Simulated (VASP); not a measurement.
# PtSe2 with PBEsol: from relaxation to properties, part 4 of 5

What structure and properties does PBEsol give PtSe2, and how near are they to the measured ones? The start is a cell from a database of measured crystal structures.

VASP 6.6.1, plane waves and PAW; the level of theory is named at each step.

So far. Step 5 (Bands along the symmetry lines (PBEsol)): There is no gap at this level. Step 6 (Density of states (PBEsol)): The finer mesh and the other smearing move the Fermi level by +0.11 eV from the 6×6×4 run, one measure of the sampling error in the zero of the bands above. Of the states within 0.3 eV of the Fermi level, the largest shares in the PAW spheres are Pt d 34 % and Se p 31 %. The relaxed cell has a = 3.757, c = 4.866 Å (conventional setting).

## (7) Vibrations at Γ (PBEsol)

Level of this step: PBEsol; plane waves and PAW (Pt, Se) (VASP).

Zone-centre modes test whether the atoms sit at a minimum within this cell. IBRION = 8 takes the force constants from linear response, which needs tightly converged orbitals.

INCAR reads:

```
SYSTEM = PtSe2
PREC = Accurate
ENCUT = 400
EDIFF = 1E-08
NELM = 100
ISMEAR = 1
SIGMA = 0.2
LREAL = .FALSE.
ALGO = Normal
GGA = PS
NBANDS = 17
LASPH = .TRUE.
LORBIT = 11
LWAVE = .FALSE.
LCHARG = .FALSE.
KPAR = 2
IBRION = 8
ISIF = 2
```

POSCAR reads:

```
PtSe2
1.0
    3.7568604415      0.0000000000      0.0000000000
   -1.8784302207      3.2535365807      0.0000000000
    0.0000000000      0.0000000000      4.8659509471
Pt Se
1 2
Direct
    0.0000000000      0.0000000000      0.0000000000
    0.3333333333      0.6666666667      0.2617192430
    0.6666666667      0.3333333333      0.7382807570
```

KPOINTS reads:

```
Automatic mesh
0
Gamma
12 12 8
0 0 0
```

The projector-augmented-wave data sets are Pt and Se (PBE family, release 64).

Run with:

```console
mpirun -np 2 vasp_std
```

What it wrote:

```text
[... set-up lines as in an earlier step ...]
 entering main loop
       N       E                     dE             d eps       ncg     rms          rms(c)
DAV:   1     0.903441677895E+02    0.90344E+02   -0.86977E+03  4598   0.915E+02
DAV:   2    -0.129281200552E+02   -0.10327E+03   -0.10044E+03  5639   0.195E+02
DAV:   3    -0.167055043412E+02   -0.37774E+01   -0.37565E+01  5232   0.386E+01
DAV:   4    -0.167314293387E+02   -0.25925E-01   -0.25916E-01  5821   0.350E+00
DAV:   5    -0.167316783111E+02   -0.24897E-03   -0.24897E-03  5508   0.325E-01    0.127E+01
DAV:   6    -0.161563160765E+02    0.57536E+00   -0.48413E+00  4517   0.198E+01    0.779E+00
DAV:   7    -0.159299440827E+02    0.22637E+00   -0.90885E-01  4524   0.947E+00    0.382E+00
DAV:   8    -0.159069947293E+02    0.22949E-01   -0.62555E-02  4794   0.169E+00    0.837E-01
DAV:   9    -0.159038897217E+02    0.31050E-02   -0.76856E-03  5164   0.842E-01    0.205E-01
DAV:  10    -0.159039019150E+02   -0.12193E-04   -0.11704E-03  5088   0.212E-01    0.342E-02
DAV:  11    -0.159039011626E+02    0.75243E-06   -0.47413E-05  5814   0.575E-02    0.229E-02
DAV:  12    -0.159039008420E+02    0.32059E-06   -0.33089E-06  4927   0.136E-02    0.454E-03
DAV:  13    -0.159039008261E+02    0.15934E-07   -0.59088E-07  5802   0.519E-03    0.132E-03
DAV:  14    -0.159039008293E+02   -0.31603E-08   -0.39939E-08  5221   0.154E-03
   1 F= -.15903901E+02 E0= -.15904020E+02  d E =0.358783E-03
 Linear response reoptimize wavefunctions to high precision
DAV:   1    -0.159039008250E+02    0.42151E-08   -0.71392E-09  5064   0.562E-04
DAV:   2    -0.159039008251E+02   -0.31832E-10   -0.14481E-10  2548   0.783E-05
 Linear response DOF=           4
 Linear response progress:
  Degree of freedom:   1/  4
       N       E                     dE             d eps       ncg     rms          rms(c)
RMM:   1    -0.256347980704E+00   -0.25635E+00   -0.26041E-01 18454   0.327E+00
RMM:   2    -0.248745392176E+00    0.76026E-02   -0.72685E-03 16350   0.507E-01    0.196E-01
RMM:   3    -0.248555850356E+00    0.18954E-03   -0.42342E-04 17821   0.121E-01    0.117E-01
RMM:   4    -0.249004755765E+00   -0.44891E-03   -0.53673E-04 18501   0.124E-01    0.224E-02
RMM:   5    -0.249052518764E+00   -0.47763E-04   -0.37031E-05 18065   0.370E-02    0.946E-03
RMM:   6    -0.249092582142E+00   -0.40063E-04   -0.52817E-07 18893   0.594E-03    0.148E-03
RMM:   7    -0.249078096762E+00    0.14485E-04    0.14417E-07 19072   0.180E-03    0.101E-03
RMM:   8    -0.249065822504E+00    0.12274E-04    0.14720E-07 19114   0.793E-04    0.357E-04
RMM:   9    -0.249061396607E+00    0.44259E-05   -0.38711E-08 18716   0.989E-04    0.165E-04
RMM:  10    -0.249062031847E+00   -0.63524E-06    0.12152E-07 18594   0.444E-04    0.271E-05
RMM:  11    -0.249062254675E+00   -0.22283E-06    0.12852E-07 19796   0.195E-04    0.151E-05
RMM:  12    -0.249062326355E+00   -0.71679E-07    0.10727E-07 19788   0.166E-04    0.135E-06
RMM:  13    -0.249062352886E+00   -0.26531E-07    0.89336E-08 20269   0.145E-04    0.209E-06
RMM:  14    -0.249062326616E+00    0.26270E-07    0.98841E-08 18558   0.138E-04    0.125E-06
RMM:  15    -0.249062323230E+00    0.33866E-08    0.92829E-08 18119   0.137E-04    0.192E-07
 first order change of Fermi-energy   0.29537E-03
 force on displaced ion       1 direction 1 : -14.665   0.000   0.000
 Linear response progress:
  Degree of freedom:   2/  4
       N       E                     dE             d eps       ncg     rms          rms(c)
RMM:   1    -0.270802105589E+00   -0.27080E+00   -0.26703E-01  7690   0.329E+00
RMM:   2    -0.262375449659E+00    0.84267E-02   -0.71727E-03  6688   0.533E-01    0.207E-01
RMM:   3    -0.262010421009E+00    0.36503E-03   -0.74366E-04  7253   0.150E-01    0.119E-01
RMM:   4    -0.262254552216E+00   -0.24413E-03   -0.45388E-04  7439   0.112E-01    0.379E-02
RMM:   5    -0.262399451968E+00   -0.14490E-03   -0.10975E-05  7542   0.222E-02    0.152E-02
RMM:   6    -0.262448796699E+00   -0.49345E-04   -0.43512E-06  7042   0.117E-02    0.226E-03
RMM:   7    -0.262424551244E+00    0.24245E-04   -0.16950E-07  7715   0.230E-03    0.704E-04
RMM:   8    -0.262414016699E+00    0.10535E-04   -0.78016E-08  7726   0.657E-04    0.964E-05
RMM:   9    -0.262414526992E+00   -0.51029E-06   -0.38630E-08  7892   0.249E-04    0.482E-05
RMM:  10    -0.262414492531E+00    0.34461E-07   -0.51517E-08  8037   0.185E-04    0.188E-05
RMM:  11    -0.262414331409E+00    0.16112E-06   -0.60464E-08  8114   0.159E-04    0.721E-06
RMM:  12    -0.262414417252E+00   -0.85843E-07   -0.54020E-08  8244   0.150E-04    0.132E-06
RMM:  13    -0.262414425994E+00   -0.87426E-08   -0.56977E-08  7380   0.145E-04    0.511E-07
 first order change of Fermi-energy  -0.35056E-03
 force on displaced ion       1 direction 3 :   0.000   0.000 -15.182
 Linear response progress:
  Degree of freedom:   3/  4
       N       E                     dE             d eps       ncg     rms          rms(c)
RMM:   1    -0.774624580172E-01   -0.77462E-01    0.59863E-02 47683   0.151E+00
RMM:   2    -0.762395561899E-01    0.12229E-02   -0.15433E-03 30829   0.233E-01    0.104E-01
RMM:   3    -0.761258477836E-01    0.11371E-03   -0.44492E-05 33492   0.385E-02    0.596E-02
RMM:   4    -0.760867485889E-01    0.39099E-04   -0.25672E-05 34302   0.312E-02    0.635E-03
RMM:   5    -0.760957748044E-01   -0.90262E-05   -0.20374E-07 34487   0.524E-03    0.132E-03
RMM:   6    -0.760963956644E-01   -0.62086E-06   -0.75284E-08 34844   0.152E-03    0.371E-04
RMM:   7    -0.760951405977E-01    0.12551E-05   -0.39075E-08 35173   0.526E-04    0.787E-05
RMM:   8    -0.760949611089E-01    0.17949E-06    0.13599E-08 35810   0.168E-04    0.382E-05
RMM:   9    -0.760948681182E-01    0.92991E-07   -0.36816E-08 35744   0.120E-04    0.176E-05
RMM:  10    -0.760948147710E-01    0.53347E-07   -0.28520E-08 36032   0.109E-04    0.341E-06
RMM:  11    -0.760948337131E-01   -0.18942E-07   -0.36700E-08 36065   0.978E-05    0.979E-07
RMM:  12    -0.760948348877E-01   -0.11746E-08   -0.10616E-08 28931   0.951E-05    0.452E-07
 first order change of Fermi-energy  -0.21685E-05
 force on displaced ion       2 direction 1 :  -7.500   0.000   0.000
 Linear response progress:
  Degree of freedom:   4/  4
       N       E                     dE             d eps       ncg     rms          rms(c)
RMM:   1    -0.916434613387E-01   -0.91643E-01    0.54312E-02 10365   0.148E+00
RMM:   2    -0.895558819571E-01    0.20876E-02   -0.17901E-03  7018   0.249E-01    0.153E-01
RMM:   3    -0.893456803421E-01    0.21020E-03   -0.17116E-04  7593   0.652E-02    0.101E-01
RMM:   4    -0.892466036973E-01    0.99077E-04   -0.57341E-05  7515   0.453E-02    0.512E-02
RMM:   5    -0.892098146773E-01    0.36789E-04   -0.18724E-05  7601   0.242E-02    0.906E-03
RMM:   6    -0.892201073366E-01   -0.10293E-04    0.41317E-07  7677   0.352E-03    0.323E-03
RMM:   7    -0.892271961627E-01   -0.70888E-05   -0.26480E-07  7601   0.247E-03    0.788E-04
RMM:   8    -0.892254199616E-01    0.17762E-05   -0.78913E-08  7806   0.639E-04    0.164E-04
RMM:   9    -0.892250789026E-01    0.34106E-06   -0.14139E-08  7886   0.220E-04    0.519E-05
RMM:  10    -0.892250316764E-01    0.47226E-07   -0.56409E-08  7986   0.174E-04    0.107E-05
RMM:  11    -0.892250543031E-01   -0.22627E-07   -0.10027E-09  8158   0.141E-04    0.313E-06
RMM:  12    -0.892250501711E-01    0.41320E-08    0.15943E-10  7486   0.134E-04    0.715E-07
 first order change of Fermi-energy  -0.96062E+00
 force on displaced ion       2 direction 3 :  -0.000   0.000  -9.663
 Linear response finished
```

Wall time 12 min (2 MPI ranks of AMD EPYC 7R43, shared host); peak memory 2 GiB; 23 min of CPU time.

Parts of OUTCAR (step 7):

```text
   k-points           NKPTS =    131   k-points in BZ     NKDIM =    131   number of bands    NBANDS=     17

   NELECT =      22.0000    total number of electrons

  Total        0.0206623      0.0206623     -0.0752211      0.0000000      0.0000000      0.0000000
  in kB        0.5565970      0.5565970     -2.0262897      0.0000000      0.0000000      0.0000000
  external PRESSURE =      -0.3043652 kB  Pullay stress =       0.0000000 kB

 POSITION                                       TOTAL-FORCE (eV/Angst)
 -----------------------------------------------------------------------------------
      0.00000      0.00000      0.00000         0.000000      0.000000      0.000000
     -0.00000      2.16902      1.27351         0.000000      0.000000     -0.031147
      1.87843      1.08451      3.59244        -0.000000      0.000000      0.031147
 -----------------------------------------------------------------------------------
    total drift:                               -0.000000      0.000000      0.000000

 Eigenvectors and eigenvalues of the dynamical matrix
 ----------------------------------------------------

   1 f  =    6.521673 THz    40.976882 2PiTHz  217.539607 cm-1    26.971462 meV
             X         Y         Z           dx          dy          dz
      0.000000  0.000000  0.000000     0.000000   -0.000000   -0.668734
     -0.000000  2.169024  1.273513    -0.000000    0.000000    0.525735
      1.878430  1.084512  3.592438    -0.000000    0.000000    0.525735

   2 f  =    6.409629 THz    40.272887 2PiTHz  213.802213 cm-1    26.508084 meV
             X         Y         Z           dx          dy          dz
      0.000000  0.000000  0.000000     0.654010    0.139558    0.000000
     -0.000000  2.169024  1.273513    -0.514159   -0.109715   -0.000000
      1.878430  1.084512  3.592438    -0.514159   -0.109715    0.000000

   3 f  =    6.409629 THz    40.272887 2PiTHz  213.802213 cm-1    26.508084 meV
             X         Y         Z           dx          dy          dz
      0.000000  0.000000  0.000000    -0.139558    0.654010   -0.000000
     -0.000000  2.169024  1.273513     0.109715   -0.514159    0.000000
      1.878430  1.084512  3.592438     0.109715   -0.514159   -0.000000

   4 f  =    6.025686 THz    37.860504 2PiTHz  200.995260 cm-1    24.920225 meV
             X         Y         Z           dx          dy          dz
      0.000000  0.000000  0.000000     0.000000   -0.000000   -0.000000
     -0.000000  2.169024  1.273513    -0.000000    0.000000    0.707107
      1.878430  1.084512  3.592438    -0.000000    0.000000   -0.707107

   5 f  =    4.870064 THz    30.599516 2PiTHz  162.447854 cm-1    20.140958 meV
             X         Y         Z           dx          dy          dz
      0.000000  0.000000  0.000000    -0.000000    0.000000    0.000000
     -0.000000  2.169024  1.273513     0.691538    0.147565    0.000000
      1.878430  1.084512  3.592438    -0.691538   -0.147565    0.000000

   6 f  =    4.870064 THz    30.599516 2PiTHz  162.447854 cm-1    20.140958 meV
             X         Y         Z           dx          dy          dz
      0.000000  0.000000  0.000000     0.000000    0.000000   -0.000000
     -0.000000  2.169024  1.273513     0.147565   -0.691538   -0.000000
      1.878430  1.084512  3.592438    -0.147565    0.691538   -0.000000

   7 f/i=    0.001028 THz     0.006462 2PiTHz    0.034303 cm-1     0.004253 meV
             X         Y         Z           dx          dy          dz
      0.000000  0.000000  0.000000     0.132722    0.731559   -0.000000
     -0.000000  2.169024  1.273513     0.084411    0.465272   -0.000000
      1.878430  1.084512  3.592438     0.084411    0.465272   -0.000000

   8 f/i=    0.001028 THz     0.006462 2PiTHz    0.034303 cm-1     0.004253 meV
             X         Y         Z           dx          dy          dz
      0.000000  0.000000  0.000000    -0.731559    0.132722   -0.000000
     -0.000000  2.169024  1.273513    -0.465272    0.084411   -0.000000
      1.878430  1.084512  3.592438    -0.465272    0.084411   -0.000000

   9 f/i=    0.001051 THz     0.006601 2PiTHz    0.035044 cm-1     0.004345 meV
             X         Y         Z           dx          dy          dz
      0.000000  0.000000  0.000000    -0.000000   -0.000000   -0.743502
     -0.000000  2.169024  1.273513    -0.000000   -0.000000   -0.472866
      1.878430  1.084512  3.592438    -0.000000   -0.000000   -0.472866

 ELASTIC MODULI CONTR FROM IONIC RELAXATION (kBar)
 Direction    XX          YY          ZZ          XY          YZ          ZX
 --------------------------------------------------------------------------------
 XX        -587.0766   -364.7107   -568.9597     -0.0000    239.1225      0.0000
 YY        -364.7107   -587.0766   -568.9597     -0.0000   -239.1225     -0.0000
 ZZ        -568.9597   -568.9597   -680.2257     -0.0000     -0.0000      0.0000
 XY          -0.0000     -0.0000     -0.0000   -111.1830     -0.0000    220.1551
 YZ         239.1225   -239.1225     -0.0000     -0.0000   -514.2835     -0.0000
 ZX           0.0000     -0.0000      0.0000    220.1551     -0.0000   -435.9326
 --------------------------------------------------------------------------------

[... 6 parts as in an earlier step ...]

[... 4 further parts left out ...]
```

Energies printed during the response cycles are not total energies of the cell.

This step gave:

- bands: 17
- irreducible k-points: 131
- pressure of the cell: -0.03044 GPa
- largest force of the cell: 0.03115 eV/Å
- Fermi energy: 6.585 eV

The modes at Γ (shares of kinetic energy by element, %):

| mode | frequency (cm⁻¹) | symmetry | Pt % | Se % |
| --- | --- | --- | --- | --- |
| 1 | 0.0 | acoustic | 55 | 45 |
| 2 | 0.0 | acoustic | 55 | 45 |
| 3 | 0.0 | acoustic | 55 | 45 |
| 4 | 162.4 | Eg | 0 | 100 |
| 5 | 162.4 | Eg | 0 | 100 |
| 6 | 201.0 | A1g | 0 | 100 |
| 7 | 213.8 | Eu | 45 | 55 |
| 8 | 213.8 | Eu | 45 | 55 |
| 9 | 217.5 | A2u | 45 | 55 |

Displacements in mode 4 (162.4 cm⁻¹), the largest set to 1:
```
Pt1  0.00  0.00  0.00
Se2  0.21 -1.00  0.00
Se3 -0.21  1.00  0.00
```

Displacements in mode 6 (201.0 cm⁻¹), the largest set to 1:
```
Pt1  0.00  0.00  0.00
Se2  0.00  0.00  1.00
Se3  0.00  0.00 -1.00
```

The three acoustic modes come out at zero, and all others are real. By the characters of their eigenvectors the optical modes sort into (cm⁻¹) Raman active: Eg 162, A1g 201; infrared active: Eu 214, A2u 218. With a centre of inversion no mode is active in both.

(Continued in part 5 of 5.)

[Lines on the potential files, build, host, timing and source positions are cut from VASP's logs without a mark.]

[Logs are printed without paths, hosts, clocks, repeated set-up lines and the standing remarks that a program may print on its own settings, such as how far it seeks lower states.]

[Hosts, paths, dates, database ids (printed as entryN), source tags and the programs' standing remarks are cut or masked in the printed files.]

[A measured line is paired with the nearest computed mode of its activity, which favours agreement.]

[In band tables of VASP the shares of atoms and orbitals are scaled to a sum of 1 inside the atoms' spheres.]
